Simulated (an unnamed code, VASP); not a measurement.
# Cross-check of Ta2O5 between VASP and the unnamed code, part 2 of 2

Aim: how closely do two programs agree when they are given the same cell, functional and k mesh? The cell is taken from a series of runs on this material, whose earlier steps may have relaxed, scaled, displaced or heated it; both programs get it as it stands.

VASP 6.6.1 and the unnamed code.

So far. Step 2 (VASP: single point, HSE06): The run ends at a pressure of 5.64 GPa, with forces up to 0.13 eV/Å.

### 3. The unnamed code: single point, HSE06

Level of this step: the unnamed code beside VASP: Kohn-Sham DFT, plane waves, HSE06 (unnamed code).

The unnamed code runs on its PAW soft_1 files.

The same cell, functional and mesh now go to the unnamed code, which takes its cutoff from its data sets.

input.yaml

```yaml
crystal:
  lattice:
    - [5.81831705, 0.0, 0.0]
    - [0.0, 10.09479291, 0.0]
    - [0.0, 0.0, 3.57142651]
  atoms:
    - { symbol: Ta, position: [0.225389819, 0.8648525001, 0.5] }
    - { symbol: Ta, position: [0.774610181, 0.1351474999, 0.5] }
    - { symbol: Ta, position: [0.725389819, 0.6351474999, 0.5] }
    - { symbol: Ta, position: [0.274610181, 0.3648525001, 0.5] }
    - { symbol: O, position: [0.3040266649, 0.9108046702, 0.0] }
    - { symbol: O, position: [0.6959733351, 0.0891953298, 0.0] }
    - { symbol: O, position: [0.8040266649, 0.5891953298, 0.0] }
    - { symbol: O, position: [0.1959733351, 0.4108046702, 0.0] }
    - { symbol: O, position: [0.5396640107, 0.7790980863, 0.5] }
    - { symbol: O, position: [0.4603359893, 0.2209019137, 0.5] }
    - { symbol: O, position: [0.0396640107, 0.7209019137, 0.5] }
    - { symbol: O, position: [0.9603359893, 0.2790980863, 0.5] }
    - { symbol: O, position: [0.0, 0.0, 0.5] }
    - { symbol: O, position: [0.5, 0.5, 0.5] }
kpoints:
  mp_grid: { grid: [2, 2, 4] }
  band_path:
    path:
      - [0.0, 0.0, 0.0]
      - [0.5, 0.0, 0.0]
      - [0.5, 0.5, 0.0]
      - [0.0, 0.5, 0.0]
      - [0.0, 0.0, 0.5]
      - [0.5, 0.0, 0.5]
      - [0.5, 0.5, 0.5]
      - [0.0, 0.5, 0.5]
      - [0.1, 0.0, 0.5]
    npoints: 1
hamiltonian:
  xc: hse06
  pseudopotentials: { kind: paw, paw: { folder: soft_1 } }
scf:
  occupations: { method: fixed }
  n_extra_bands: 8
output:
  eigenvalues: true
```

Started as:

```bash
> dft run input.yaml --threads 2 --pin off --max-ram 92160MiB --backend cuda --events-out ev --progress --plain --runs-dir out --devices 1 --max-vram 13GiB
```

Numbers of over 12 decimals in the logs are rounded to 6 here.

Log:

```text
scf.n_extra_bands = 8 over 56 filled bands (N_el = 112.0): the run solves 64 bands
GPUs: using 1 of 1 available (devices: 1).
Engine: dft, x86_64-unknown-linux-gnu
Pseudopotentials: kind: paw
Pseudopotential: Ta, paw, valence charge 13, recommended cutoff 420 eV (normal), soft_1/Ta.paw
Pseudopotential: O, paw, valence charge 6, recommended cutoff 420 eV (normal), soft_1/O.paw
Functional definition: HSE06
  parameter a = 0.25
  parameter omega = 0.11/bohr
  exchange = pbe_x - a*pbe_x_sr(omega) + a*exact_x_sr(omega)
  correlation = pbe_c
davidson cushion auto → on  (no smearing: the cushion is to keep the highest requested band from converging to the state above it; pin scf.eigensolver.cushion to override)
device memory: the entry about to start is reckoned to put 2.5 GiB on a device that reports 56.2 GiB free (of which the cap on the GPU budget leaves the run 13.0 GiB)
GPU FFT provider: cuFFT
GPU libraries: cuBLAS 13.8.2, cuFFT 12.4.0, cuSOLVER 12.3.4
Crystal: 14 atoms, lattice volume = 209.767 Å³
Basis set: ecut = 420 eV, 4125 PW (Γ)
Bands: 64, of which v1, the nominal top of the filled ones, is band 56 counted from 1 (55 counted from 0)
Symmetry: 8 space group operations
Space group: Pbam (ITA 55), of the structure as read, at distance tolerance 5.9e-5 Å
k-points: 12 of 16
Non-local potential: Ta, projectors of the file, l = 0: 3, l = 1: 2, l = 2: 2, l = 3: 1
Non-local potential: O, projectors of the file, l = 0: 2, l = 1: 2, l = 2: 1
PAW form: soft (Blöchl's): semilocal exchange-correlation on the pseudo side does not see the compensation charge
PAW frozen core: Ta, regenerated for the run's functional, and the local potential with it (the file was generated under x = pbe(κ = 0.804, μ = 0.219515), c = pbe(β = 0.066725))
PAW frozen core: O, regenerated for the run's functional, and the local potential with it (the file was generated under x = pbe(κ = 0.804, μ = 0.219515), c = pbe(β = 0.066725))
PAW one-centre angular grid: Ta, 590 points (default); XC on 64 Gauss nodes
PAW one-centre angular grid: O, 110 points (default); XC on 96 Gauss nodes
Initial density: superposition of atomic densities (chi_scale 0.1, normalization cell, long waves kept (reshape's long-wave potential 0.02 eV rms))
Initial wavefunctions: pseudopotential atomic-orbital guess
GPU buffer pool allocated for 69120 grid points (all kernels)
GPU transforms: local potential and band sums: pruned to the plane-wave sphere, on 40×72×24
Functional: x = pbe(κ = 0.804, μ = 0.219515), c = pbe(β = 0.066725), warm-up for x = pbe(κ = 0.804, μ = 0.219515) + 0.25 (exact − pbe) at short range (hse, ω = 0.207870 Å⁻¹), c = pbe(β = 0.066725); HSE06 as pw.x's `hse` composes it (authors' and Libxc's form: `xc: wpbeh`)
SCF iter   1: F=—  HF=-45423.514801 eV  |F-HF|=—  |Δ(HF+E_count)|=         —  Δρ=7.58e-2  dr2=1.20e1  ethr=1.00e-1  ⟨swp⟩=4.0  Hψ=2491  notcnv=0
preconditioner: auto → none  [insulator: Δε(μ)=3.752 eV  Ē_g=11.484 eV  n_scr=56 (ndim 8)  ℏωp=22.9 eV  f_vac=0.064]
SCF iter   2: F=—  HF=-45421.799381 eV  |F-HF|=—  |Δ(HF+E_count)|=    1.72e0  Δρ=5.82e-2  dr2=4.61e0  ethr=1.07e-2  ⟨swp⟩=3.8  Hψ=2247  notcnv=0
SCF iter   3: F=—  HF=-45420.954365 eV  |F-HF|=—  |Δ(HF+E_count)|=   8.45e-1  Δρ=1.95e-2  dr2=7.35e-1  ethr=4.12e-3  ⟨swp⟩=3.7  Hψ=2050  notcnv=0
SCF iter   4: F=—  HF=-45420.925628 eV  |F-HF|=—  |Δ(HF+E_count)|=   2.87e-2  Δρ=7.83e-3  dr2=1.05e-1  ethr=6.56e-4  ⟨swp⟩=2.4  Hψ=1699  notcnv=0
SCF iter   5: F=—  HF=-45420.943825 eV  |F-HF|=—  |Δ(HF+E_count)|=   1.82e-2  Δρ=4.28e-3  dr2=3.61e-2  ethr=9.36e-5  ⟨swp⟩=3.7  Hψ=2110  notcnv=0
iter 6 solved again at ethr=4.92e-7 eV; its pass at ethr=3.22e-5 eV (dr2=5.52e-4 eV) is discarded
SCF iter   6: F=-45420.937800 eV  HF=-45420.937980 eV  |F-HF|=1.81e-4  |Δ(HF+E_count)|=   5.84e-3  Δρ=7.38e-4  dr2=6.12e-4  ethr=4.92e-7  ⟨swp⟩=4.2  Hψ=4152  notcnv=0
SCF 1 stopped early in 6 iterations: F = -45420.937800 eV  dr2 = 6.12e-4
  greatest PAW one-centre occupation: 0.999 electrons in one spin orbital (limit 2), on the Ta atom at site 3 (counted from 0), in its partial waves of l = 0
device memory: the entry about to start is reckoned to put 3.2 GiB (of the 3.3 GiB reckoned in all, the device holds 0.1 GiB already) on a device that reports 54.3 GiB free (of which the cap on the GPU budget leaves the run 12.9 GiB)
GPU FFT provider: cuFFT
GPU libraries: cuBLAS 13.8.2, cuFFT 12.4.0, cuSOLVER 12.3.4
Initial density: handed on by an earlier stage of this run
Initial wavefunctions: those handed on with the density
GPU buffer pool allocated for 69120 grid points (all kernels)
GPU transforms: local potential and band sums: pruned to the plane-wave sphere, on 40×72×24
Functional: x = pbe(κ = 0.804, μ = 0.219515) + 0.25 (exact − pbe) at short range (hse, ω = 0.207870 Å⁻¹), c = pbe(β = 0.066725); HSE06 as pw.x's `hse` composes it (authors' and Libxc's form: `xc: wpbeh`)
Exchange kernel: α = 0.2500, screened, ω = 0.2079 Å⁻¹, Wigner–Seitz truncation, v(0) = 1010.6361 eV·Å³, q-mesh 2×2×4, nearest image of the exchange supercell L = 11.64 Å, pair-density grid 30×48×18, without the augmentation charges, whose exchange is taken in its separable form by FFT convolution over the k-point mesh (sized by the pseudopotential files, 40×72×24 at the most), smooth part of the exact exchange by density-matrix convolution in up to 3.20 GiB of GPU memory as planned if the GPU has room (build and FFT work areas not counted)
Frozen-core exchange: fock
SCF iter   1: F=—  HF=-45421.166737 eV  |F-HF|=—  |Δ(HF+E_count)|=         —  Δρ=1.17e-2  dr2=4.42e-1  ethr=5.47e-6  ⟨swp⟩=7.1  Hψ=3910  notcnv=0
preconditioner: auto → none  [insulator: Δε(μ)=4.825 eV  Ē_g=13.278 eV  n_scr=56 (ndim 8)  ℏωp=22.9 eV  f_vac=0.172]
SCF iter   2: F=—  HF=-45421.023459 eV  |F-HF|=—  |Δ(HF+E_count)|=   1.43e-1  Δρ=2.01e-3  dr2=1.42e-2  ethr=5.47e-6  ⟨swp⟩=4.8  Hψ=3155  notcnv=0
SCF iter   3: F=—  HF=-45421.084830 eV  |F-HF|=—  |Δ(HF+E_count)|=   6.14e-2  Δρ=2.04e-3  dr2=1.06e-2  ethr=5.47e-6  ⟨swp⟩=4.0  Hψ=2514  notcnv=0
SCF iter   4: F=—  HF=-45421.081675 eV  |F-HF|=—  |Δ(HF+E_count)|=   3.16e-3  Δρ=4.55e-4  dr2=3.36e-4  ethr=5.47e-6  ⟨swp⟩=3.9  Hψ=2141  notcnv=0
SCF iter   5: F=—  HF=-45421.082629 eV  |F-HF|=—  |Δ(HF+E_count)|=   9.54e-4  Δρ=3.66e-4  dr2=1.95e-4  ethr=2.43e-7  ⟨swp⟩=4.6  Hψ=2588  notcnv=0
SCF iter   6: F=-45421.082579 eV  HF=-45421.082587 eV  |F-HF|=7.49e-6  |Δ(HF+E_count)|=   4.19e-5  Δρ=6.68e-5  dr2=1.14e-5  ethr=1.72e-7  ⟨swp⟩=3.3  Hψ=1926  notcnv=0
SCF 2 stopped early in 6 iterations: F = -45421.082579 eV  dr2 = 1.14e-5
  greatest PAW one-centre occupation: 1.001 electrons in one spin orbital (limit 2), on the Ta atom at site 3 (counted from 0), in its partial waves of l = 0
hybrid outer 1: dexx = +7.010e-2 eV, tail = 1.29e-4 eV
GPU FFT provider: cuFFT
GPU libraries: cuBLAS 13.8.2, cuFFT 12.4.0, cuSOLVER 12.3.4
GPU buffer pool allocated for 69120 grid points (all kernels)
GPU transforms: local potential and band sums: pruned to the plane-wave sphere, on 40×72×24
Exchange kernel: α = 0.2500, screened, ω = 0.2079 Å⁻¹, Wigner–Seitz truncation, v(0) = 1010.6361 eV·Å³, q-mesh 2×2×4, nearest image of the exchange supercell L = 11.64 Å, pair-density grid 30×48×18, without the augmentation charges, whose exchange is taken in its separable form by FFT convolution over the k-point mesh (sized by the pseudopotential files, 40×72×24 at the most), smooth part of the exact exchange by density-matrix convolution in up to 3.20 GiB of GPU memory as planned if the GPU has room (build and FFT work areas not counted)
Frozen-core exchange: fock
SCF iter   1: F=—  HF=-45421.082676 eV  |F-HF|=—  |Δ(HF+E_count)|=         —  Δρ=9.42e-5  dr2=1.07e-5  ethr=5.76e-7  ⟨swp⟩=4.3  Hψ=1828  notcnv=0
preconditioner: auto → none  [insulator: Δε(μ)=4.534 eV  Ē_g=13.065 eV  n_scr=56 (ndim 8)  ℏωp=22.9 eV  f_vac=0.181]
SCF iter   2: F=—  HF=-45421.082675 eV  |F-HF|=—  |Δ(HF+E_count)|=   1.26e-6  Δρ=4.24e-5  dr2=2.40e-6  ethr=9.10e-9  ⟨swp⟩=4.6  Hψ=2423  notcnv=0  defer=2
SCF iter   3: F=—  HF=-45421.082674 eV  |F-HF|=—  |Δ(HF+E_count)|=   5.71e-7  Δρ=1.67e-5  dr2=6.26e-7  ethr=1.66e-9  ⟨swp⟩=3.0  Hψ=2051  notcnv=0
SCF iter   4: F=—  HF=-45421.082677 eV  |F-HF|=—  |Δ(HF+E_count)|=   2.90e-6  Δρ=1.93e-5  dr2=6.59e-7  ethr=3.58e-10  ⟨swp⟩=6.2  Hψ=2690  notcnv=0  defer=4
SCF iter   5: F=-45421.082677 eV  HF=-45421.082677 eV  |F-HF|=5.44e-8  |Δ(HF+E_count)|=   1.68e-7  Δρ=5.87e-6  dr2=8.12e-8  ethr=3.58e-10  ⟨swp⟩=3.3  Hψ=1884  notcnv=0
SCF 3 converged in 5 iterations: F = -45421.082677 eV  dr2 = 8.12e-8
hybrid outer 2: dexx = +3.861e-6 eV, tail = 2.05e-7 eV, Δε = 2.15e-3 eV (about 8.68e-5 eV left of the loop's levels)
device memory: the entry about to start is reckoned to put 1.4 GiB on a device that reports 60.3 GiB free (of which the cap on the GPU budget leaves the run 13.0 GiB)
NSCF: frozen V_eff on 9 k-points
hybrid SCF converged: 2 outer / 11 inner (+6 warm-up), last move |dexx| = 3.86e-6 eV, tail = 2.05e-7 eV
Stability not checked: this state was not tested for a lower state beside it, because the functional holds exact exchange (a hybrid, or Hartree-Fock), whose exchange loop this test does not read (fock_operator; see scf.lower_state_search)
Free energy (F): -45421.082678 eV
Frozen-core exchange: fock
Harris-Foulkes:  -45421.082678 eV  (|F-HF|=5.44e-8)
Internal energy: -45421.082678 eV  (E = F + TS)
E sigma→0 (E₀):  -45421.082678 eV
Fermi energy:    4.839937 eV
--- Per-component energies (eV) ---
  E_band       = -1427.490812
  E_kinetic    = 3244.598884
  E_local      = -8901.854421  (includes V_loc(G=0)·N_el)
  E_nonlocal   = 487.929357
  E_hartree    = 3328.564695
  E_xc         = -1583.930361
  E_vxc        = -1456.449658  (∫ρ·V_xc dr)
  E_exx        = -338.877847  (= α·E_x^exact, valence–valence)
  E_paw        = -34919.400298  (= ΣΔE_a)
  E_vpaw       = -781.096804  (= ΣTr[D̂ρ^β])
  E_aug_tail   = 0.008030  (compensation charges beyond the density's cutoff)
  E_ewald      = -6724.439814
  E_core_change = -13.680902  (= ΣΔE_core)
  E_smearing   = -0.000000  (= −TS)
  E_closure    = 0.000000  (closes the sum)
  Σ components = -45421.082678   (vs F -45421.082678, Δ=0.00e0)
--- Band table (eV; the first three rows and the last of 12) ---
  k-point 0: bands = [... 52 lower, 3.6853, 3.9625, 4.0083, 4.0583, 9.4522, 9.8547, 9.9318, 10.7037, ... 4 higher]
  k-point 1: bands = [... 52 lower, 3.8785, 3.9688, 4.3789, 4.5117, 9.7901, 10.3735, 10.3904, 10.6036, ... 4 higher]
  k-point 2: bands = [... 52 lower, 3.9721, 4.0870, 4.6689, 4.8399, 9.3732, 10.1366, 10.9789, 11.0537, ... 4 higher]
  k-point 11: bands = [... 52 lower, 3.6529, 3.6529, 4.7817, 4.7817, 10.8006, 10.8006, 11.0691, 11.0691, ... 4 higher]
```

Wall time 40 s (1 × NVIDIA H100 80GB HBM3 (shared by up to 6 runs) with 2 threads of AMD EPYC 7R13 (Zen 3), shared host); peak memory 1.4 GiB.

### 4. Comparison

Known differences besides the potentials themselves: exact exchange at q = 0 is treated differently, which shows on coarse meshes; VASP keeps PBE cores, the unnamed code makes them for the functional; fixed occupations in the unnamed code, narrow Gaussian smearing in VASP; the data sets hold 112 valence electrons in the unnamed code (on its PAW soft_1 files) and 104 in VASP; the cutoff is 420 eV in the unnamed code and 520 eV in VASP; VASP takes a coarser grid for exact exchange (PRECFOCK = Fast). Total energies have different zeros and are not compared.

The two programs side by side:

| quantity | unnamed code | VASP | difference |
| --- | --- | --- | --- |
| gap on the k mesh (eV) | 4.533 | 4.448 | +0.085 |

A gap on the mesh is an upper bound, since the band edges may lie between its points; neither run holds spin-orbit coupling, which can move the band edges of a compound of Ta.

### 5. Summary of results

```yaml
difference_in_gap_on_the_k_mesh_single_point_hse06: 0.085 eV
```

**Reading.** The difference in gap on the k mesh is 0.085 eV (single point, HSE06), beyond the 0.08 eV picked in this series as the mark of a large difference. The data sets hold unlike numbers of valence electrons (112 in the unnamed code and 104 in VASP), so part of the differences may come from the potentials. What causes the difference of the single point, HSE06 pair stays open here. Such differences can come from data sets, numerical settings and the points named under the comparisons, not from the functional's error against experiment.

[Lines on the potential files, build, host, timing and source positions are cut from VASP's logs without a mark.]

[Logs are printed without paths, hosts, clocks, repeated set-up lines and the standing remarks that a program may print on its own settings, such as how far it seeks lower states.]

[Hosts, paths, dates, database ids (printed as entryN), source tags and the programs' standing remarks are cut or masked in the printed files.]

[VASP runs that did not converge can be left out without a line of their own.]
